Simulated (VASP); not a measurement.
# TiZn3 (Pm-3m) in VASP: notebook

Runs on TiZn3. Level: PBEsol. Tasks: relaxation of cell and atoms, single point.

All numbers are computed with VASP 6.6.1; they aren't measurements. Logs are shortened: lines on timing, memory, paths and dates and some standing lists are left out, and cuts for length are marked.

### Step 1. The structure

It takes space group Pm-3m (No. 221, cubic). The conventional cell has a = 3.932 Å, b = 3.932 Å, c = 3.932 Å, α = 90.00°, β = 90.00°, γ = 90.00°. Ti (site symmetry m-3m) has 12 Zn at 2.78 Å as nearest neighbours. Around Zn (site symmetry 4/mmm) lie 4 Ti at 2.78 Å and 8 Zn at 2.78 Å.

### Step 2. Relaxation of cell and atoms, PBEsol (cell and atoms relaxed tightly for response)

INCAR reads:

```
SYSTEM = TiZn3
PREC = Accurate ; ENCUT = 600
EDIFF = 1E-7 ; ISMEAR = -1
SIGMA = 0.15 ; LREAL = .FALSE.
LASPH = .TRUE. ; NELM = 100
ALGO = Normal ; ISIF = 3
LWAVE = .FALSE. ; LCHARG = .FALSE.
GGA = PS ; IBRION = 2
NSW = 80 ; EDIFFG = -0.001
```

KPOINTS reads:

```
regular mesh
0
G
  12 12 12
  0 0 0
```

POSCAR reads:

```
TiZn3
1.0
    3.8551754218      0.0000000000      0.0000000000
    0.0000000000      3.8551754218      0.0000000000
    0.0000000000      0.0000000000      3.8551754218
Ti Zn
1 3
Direct
    0.0000000000      0.0000000000      0.0000000000
    0.0000000000      0.5000000000      0.5000000000
    0.5000000000      0.0000000000      0.5000000000
    0.5000000000      0.5000000000      0.0000000000
```

Potentials or basis: VASP PAW PBE potentials, release 64 (Ti_sv, Zn).

The run is started by

```
> cat potpaw_PBE.64/Ti_sv/POTCAR potpaw_PBE.64/Zn/POTCAR > POTCAR
> mpirun -np 1 vasp_std > vasp.out
```

OUTCAR:

```text
SYSTEM = TiZn3
   PREC = Accurate
   ENCUT = 600
   EDIFF = 1E-7
   ISMEAR = -1
   LREAL = .FALSE.
   LASPH = .TRUE.
   NELM = 100
   ISIF = 3
   GGA = PS
   IBRION = 2
   NSW = 80
   EDIFFG = -0.001

 ion  position               nearest neighbor table
   1  0.000  0.000  0.000-   2 2.73   3 2.73   4 2.73   2 2.73   3 2.73   2 2.73   4 2.73   2 2.73
                             3 2.73   4 2.73   3 2.73   4 2.73
   2  0.000  0.500  0.500-   1 2.73   3 2.73   4 2.73   1 2.73   4 2.73   1 2.73   3 2.73   1 2.73
                             3 2.73   4 2.73   4 2.73   3 2.73
   3  0.500  0.000  0.500-   1 2.73   2 2.73   4 2.73   1 2.73   4 2.73   2 2.73   4 2.73   4 2.73
                             1 2.73   2 2.73   1 2.73   2 2.73
   4  0.500  0.500  0.000-   1 2.73   2 2.73   3 2.73   2 2.73   3 2.73   1 2.73   3 2.73   3 2.73
                             1 2.73   2 2.73   2 2.73   1 2.73

  LATTYP: Found a simple cubic cell.
 ALAT       =     3.8551754218

  Lattice vectors:

 A1 = (   3.8551754218,   0.0000000000,   0.0000000000)
 A2 = (   0.0000000000,   3.8551754218,   0.0000000000)
 A3 = (   0.0000000000,   0.0000000000,   3.8551754218)

Analysis of symmetry for initial positions (statically):
=====================================================================
 Subroutine PRICEL returns:
 Original cell was already a primitive cell.

 Routine SETGRP: Setting up the symmetry group for a
 simple cubic supercell.

 Subroutine GETGRP returns: Found 48 space group operations
 (whereof 48 operations were pure point group operations)
 out of a pool of 48 trial point group operations.

The static configuration has the point symmetry O_h .

Analysis of symmetry for dynamics (positions and initial velocities):
=====================================================================
 Subroutine PRICEL returns:
 Original cell was already a primitive cell.

 Routine SETGRP: Setting up the symmetry group for a
 simple cubic supercell.

 Subroutine GETGRP returns: Found 48 space group operations
 (whereof 48 operations were pure point group operations)
 out of a pool of 48 trial point group operations.

The dynamic configuration has the point symmetry O_h .

 Subroutine INISYM returns: Found 48 space group operations
 (whereof 48 operations are pure point group operations),
 and found     1 'primitive' translations

----------------------------------------------------------------------------------------

                                     Primitive cell

  volume of cell :      57.2971

  direct lattice vectors                    reciprocal lattice vectors
     3.855175422  0.000000000  0.000000000     0.259391569  0.000000000  0.000000000
     0.000000000  3.855175422  0.000000000     0.000000000  0.259391569  0.000000000
     0.000000000  0.000000000  3.855175422     0.000000000  0.000000000  0.259391569

  length of vectors
     3.855175422  3.855175422  3.855175422     0.259391569  0.259391569  0.259391569

  position of ions in fractional coordinates (direct lattice)
     0.000000000  0.000000000  0.000000000
     0.000000000  0.500000000  0.500000000
     0.500000000  0.000000000  0.500000000
     0.500000000  0.500000000  0.000000000

  ion indices of the primitive-cell ions
   primitive index   ion index
                 1           1
                 2           2
                 3           3
                 4           4

----------------------------------------------------------------------------------------

 KPOINTS: regular mesh

Automatic generation of k-mesh.
 Grid dimensions read from file:
 generate k-points for:   12   12   12

 Generating k-lattice:

  Cartesian coordinates                     Fractional coordinates (reciprocal lattice)
     0.021615964  0.000000000  0.000000000     0.083333333  0.000000000  0.000000000
     0.000000000  0.021615964  0.000000000     0.000000000  0.083333333  0.000000000
     0.000000000  0.000000000  0.021615964     0.000000000  0.000000000  0.083333333

  Length of vectors
     0.021615964  0.021615964  0.021615964

  Shift w.r.t. Gamma in fractional coordinates (k-lattice)
     0.000000000  0.000000000  0.000000000

 Subroutine IBZKPT returns following result:
 ===========================================

 Found     84 irreducible k-points:

 Following reciprocal coordinates:
            Coordinates               Weight
  0.000000  0.000000  0.000000      1.000000
  0.083333  0.000000  0.000000      6.000000
  0.166667  0.000000  0.000000      6.000000
  0.250000  0.000000  0.000000      6.000000
  0.333333  0.000000  0.000000      6.000000
  0.416667  0.000000  0.000000      6.000000
[... 16 lines left out ...]
  0.333333  0.333333  0.000000     12.000000
  0.416667  0.333333  0.000000     24.000000
 [... further k-points ...]
   k-points           NKPTS =     84   k-points in BZ     NKDIM =     84   number of bands    NBANDS=     28
   number of dos      NEDOS =    301   number of ions     NIONS =      4
   total plane-waves  NPLWV =  32768
   dimension x,y,z NGX =    32 NGY =   32 NGZ =   32
   dimension x,y,z NGXF=    64 NGYF=   64 NGZF=   64
   ions per type =               1   3
   NGX,Y,Z   is equivalent  to a cutoff of  13.80, 13.80, 13.80 a.u.
   NGXF,Y,Z  is equivalent  to a cutoff of  27.60, 27.60, 27.60 a.u.
 SYSTEM =  TiZn3
   PREC   = accura    normal or accurate (medium, high low for compatibility)
   ISTART =      0    job   : 0-new  1-cont  2-samecut
   ICHARG =      2    charge: 1-file 2-atom 10-const
   ISPIN  =      1    spin polarized calculation?
   LNONCOLLINEAR =      F non collinear calculations
   LSORBIT =      F    spin-orbit coupling
   LASPH  =      T    aspherical Exc in radial PAW
   ENCUT  =  600.0 eV  44.10 Ry    6.64 a.u.   7.70  7.70  7.70*2*pi/ulx,y,z
   NELM   =    100;   NELMIN=  2; NELMDL= -5     # of ELM steps
   EDIFF  = 0.1E-06   stopping-criterion for ELM
   LREAL  =      F    real-space projection
   EDIFFG = -.1E-02   stopping-criterion for IOM
   NSW    =     80    number of steps for IOM
   IBRION =      2    ionic relax: 0-MD 1-quasi-New 2-CG
   NFREE  =      1    steps in history (QN), initial steepest desc. (CG)
   ISIF   =      3    stress and relaxation
   ISYM   =      2    0-nonsym 1-usesym 2-fastsym
   POTIM  = 0.5000    time-step for ionic-motion
   TEBEG  =    0.0;   TEEND  =   0.0 temperature during run
   PSTRESS=    0.0 pullay stress
   NELECT =      48.0000    total number of electrons
   NUPDOWN=      -1.0000    fix difference up-down
   EMIN   =  10.00;   EMAX   =-10.00  energy-range for DOS
   EFERMI =   0.00;   METHOD = LEGACY
   ISMEAR =    -1;   SIGMA  =   0.15  broadening in eV -4-tet -1-fermi 0-gaus
   EFERMI_NEDOS =   21; number of points for ismear=-14 and -15
   IALGO  =     38    algorithm
   IMIX   =      4    mixing-type and parameters
     AMIX     =   0.40;   BMIX     =  1.00
     AMIX_MAG =   1.60;   BMIX_MAG =  1.00
  volume/ion in A,a.u.               =      14.32        96.66
  Fermi-wavevector in a.u.,A,eV,Ry     =   1.543279  2.916374 32.405131  2.381710
  Thomas-Fermi vector in A             =   2.648964
   LORBIT       =      0    0 simple, 1 ext, 2 COOP (PROOUT), +10 PAW based schemes
   GGA     = PS    functional components
   LHFCALC =     F    Hartree Fock is set to
   AEXX    =    0.0000 exact exchange contribution
   IVDW    =     0    specifies the selected vdW correction
   LEPSILON=     F    determine dielectric tensor
   LRPA    =     F    only Hartree local field effects (RPA)
 conjugate gradient relaxation of ions
 non-spin polarized calculation
  energy-cutoff  :      600.00
  volume of cell :       57.30
 maximum number of plane-waves:      1936
 NGX is ok and might be reduce to    32
   NGX = 15   NGY = 15   NGZ = 15

--------------------------------------- Ionic step        1  -------------------------------------------

 number of electron      47.9999974 magnetization

 Free energy of the ion-electron system (eV)
  ---------------------------------------------------
  ext. energy  EPLUGINS =         0.00000000
  ---------------------------------------------------
  free energy    TOTEN  =       -14.04876399 eV

  energy without entropy =      -13.84397340  energy(sigma->0) =      -13.94636870

------------------------ aborting loop because EDIFF is reached ----------------------------------------

  FORCE on cell =-STRESS in cart. coord.  units (eV):
  Direction    XX          YY          ZZ          XY          YZ          ZX
  --------------------------------------------------------------------------------------
  -------------------------------------------------------------------------------------
  Total        0.1930779      0.1930779      0.1930779     -0.0000000     -0.0000000     -0.0000000
  in kB        5.3989685      5.3989685      5.3989685     -0.0000000     -0.0000000     -0.0000000
  external PRESSURE =       5.3989685 kB  Pullay stress =       0.0000000 kB
[... 137 lines left out ...]
  energy  without entropy=      -13.8435845977  energy(sigma->0) =      -13.94643243

--------------------------------------- Ionic step        5  -------------------------------------------

 number of electron      47.9999976 magnetization

 Free energy of the ion-electron system (eV)
  ---------------------------------------------------
  ext. energy  EPLUGINS =         0.00000000
  ---------------------------------------------------
  free energy    TOTEN  =       -14.04928123 eV

  energy without entropy =      -13.84363029  energy(sigma->0) =      -13.94645576

 E-fermi :   4.6022     XC(G=0): -12.1575

 val. band max:        4.6001416643   @ k =   0.5000   0.3333   0.1667
 cond. band min:       4.6088381903   @ k =   0.4167   0.4167   0.1667
 fundamental gap:      0.0086965260
 Fermi energy:         4.6021859337

 k-point     1 :       0.0000    0.0000    0.0000
  band No.  band energies     occupation
      1     -51.8449      2.00000
      2     -28.2198      2.00000
      3     -28.2198      2.00000
      4     -28.2198      2.00000
      5      -4.9539      2.00000
      6      -3.1968      2.00000
[... 733 lines left out ...]
     27       6.7474      0.00000
     28       7.4077      0.00000

 [... further k-points ...]
[... 5 lines left out ...]
  --------------------------------------------------------------------------------------
  -------------------------------------------------------------------------------------
  Total        0.0004408      0.0004408      0.0004408      0.0000000     -0.0000000      0.0000000
  in kB        0.0122637      0.0122637      0.0122637      0.0000000     -0.0000000      0.0000000
  external PRESSURE =       0.0122637 kB  Pullay stress =       0.0000000 kB
[... 19 lines left out ...]
  FREE ENERGIE OF THE ION-ELECTRON SYSTEM (eV)
  ---------------------------------------------------
  free  energy   TOTEN  =       -14.0492812277 eV

  energy  without entropy=      -13.8436302927  energy(sigma->0) =      -13.94645576

 reached required accuracy - stopping structural energy minimisation
```

Run time: 2.7 min. Hardware: 1 thread of Intel Xeon 6975P-C (Granite Rapids), shared host; peak memory 0.29 GiB.

Results:

| Quantity | Value |
| --- | --- |
| Free energy | -14.0493 eV |
| Relaxed volume | 14.40 Å³/atom |
| Relaxed cell | a = 3.862 Å, b = 3.862 Å, c = 3.862 Å, α = 90.00°, β = 90.00°, γ = 90.00° |
| Space group after relaxing (to 0.05 Å) | Pm-3m (No. 221) |
| Energy gained by relaxing | 0.1 meV/atom |
| Ionic steps | 5 |
| Pressure after relaxing | 0.0 GPa |
| Band gap on the k mesh | none (metal or under the smearing width) |

Step by step:
```
step  energy change (eV)  largest force (eV/Å)  pressure (GPa)  volume (Å³)
   1              0.0000                0.0000            0.54        57.30
   2             -0.0004                0.0000           -0.24        57.70
   3             -0.0005                0.0000            0.02        57.59
   4             -0.0005                0.0000           -0.02        57.60
   5             -0.0005                0.0000            0.00        57.58
```

Final structure:
```yaml
crystal:
  lattice:
    - [3.86160, 0.00000, 0.00000]
    - [0.00000, 3.86160, 0.00000]
    - [0.00000, 0.00000, 3.86160]
  atoms:
    - { symbol: Ti, position: [0.00000, 0.00000, 0.00000] }
    - { symbol: Zn, position: [0.00000, 0.50000, 0.50000] }
    - { symbol: Zn, position: [0.50000, 0.00000, 0.50000] }
    - { symbol: Zn, position: [0.50000, 0.50000, 0.00000] }
```

Levels at points of the mesh, in eV from the Fermi level:
| k point | band 20 | band 21 | band 22 | band 23 | band 24 | band 25 | band 26 | band 27 | band 28 |
| --- | --- | --- | --- | --- | --- | --- | --- | --- | --- |
| (0.00, 0.00, 0.00) | -6.30 | -0.74 | -0.74 | 0.20 | 0.20 | 0.20 | 1.59 | 1.59 | 1.59 |
| (0.50, 0.00, 0.00) | -6.30 | -6.21 | -0.46 | -0.46 | -0.42 | 1.57 | 1.67 | 3.76 | 4.32 |
| (0.50, 0.50, 0.00) | -5.50 | -3.61 | -3.61 | -3.19 | 0.22 | 0.22 | 1.73 | 2.21 | 2.39 |
| (0.50, 0.50, 0.50) | -2.63 | -2.42 | -2.42 | -2.42 | -1.50 | -1.50 | -1.50 | 1.95 | 1.95 |

Caveat: the PAW data sets were made with another functional, which shifts forces and pressure a little.

### Step 3. Single point, PBEsol

INCAR reads:

```
PREC = Accurate ; ENCUT = 520
EDIFF = 1E-6 ; ISMEAR = 0
SIGMA = 0.1 ; LREAL = False
LASPH = True ; NELM = 100
ALGO = Normal ; ISIF = 2
LWAVE = False ; LCHARG = False
GGA = PS ; NBANDS = 32
```

KPOINTS reads:

```
Automatic mesh
0
Gamma
  4 4 4
```

POSCAR reads:

```
TiZn3
1.0
    3.9322000000      0.0000000000      0.0000000000
    0.0000000000      3.9322000000      0.0000000000
    0.0000000000      0.0000000000      3.9322000000
Ti Zn
1 3
Direct
    0.0000000000      0.0000000000      0.0000000000
    0.0000000000      0.5000000000      0.5000000000
    0.5000000000      0.0000000000      0.5000000000
    0.5000000000      0.5000000000      0.0000000000
```

Potentials or basis: VASP PAW PBE potentials, release 64 (Ti_sv, Zn).

The run is started by

```
> cat potpaw_PBE.64/Ti_sv/POTCAR potpaw_PBE.64/Zn/POTCAR > POTCAR
> mpirun -np 1 vasp_std > vasp.out
```

Run time: 11 s. Hardware: 1 thread of Intel Xeon 6975P-C (Granite Rapids), shared host; peak memory 0.17 GiB.

It converged, with:

- Free energy: -13.7778 eV
- Pressure: -5.2 GPa
- Band gap on the k mesh: none (metal or under the smearing width)

Levels at points of the mesh, in eV from the Fermi level:
```csv
k point,band 20,band 21,band 22,band 23,band 24,band 25,band 26,band 27,band 28,band 29
"(0.00, 0.00, 0.00)",-6.27,-0.71,-0.71,0.23,0.23,0.23,1.55,1.55,1.55,5.33
"(0.50, 0.00, 0.00)",-6.27,-6.04,-0.36,-0.36,-0.32,1.55,1.65,3.42,4.14,4.14
"(0.50, 0.50, 0.00)",-5.27,-3.58,-3.58,-3.01,0.28,0.28,1.71,2.12,2.32,5.47
"(0.50, 0.50, 0.50)",-2.46,-2.40,-2.40,-2.40,-1.40,-1.40,-1.40,1.91,1.91,3.88
```

Caveat: the k mesh is coarse (spacing up to 0.40 Å⁻¹), so the values aren't converged; the PAW data sets were made with another functional, which shifts forces and pressure a little.
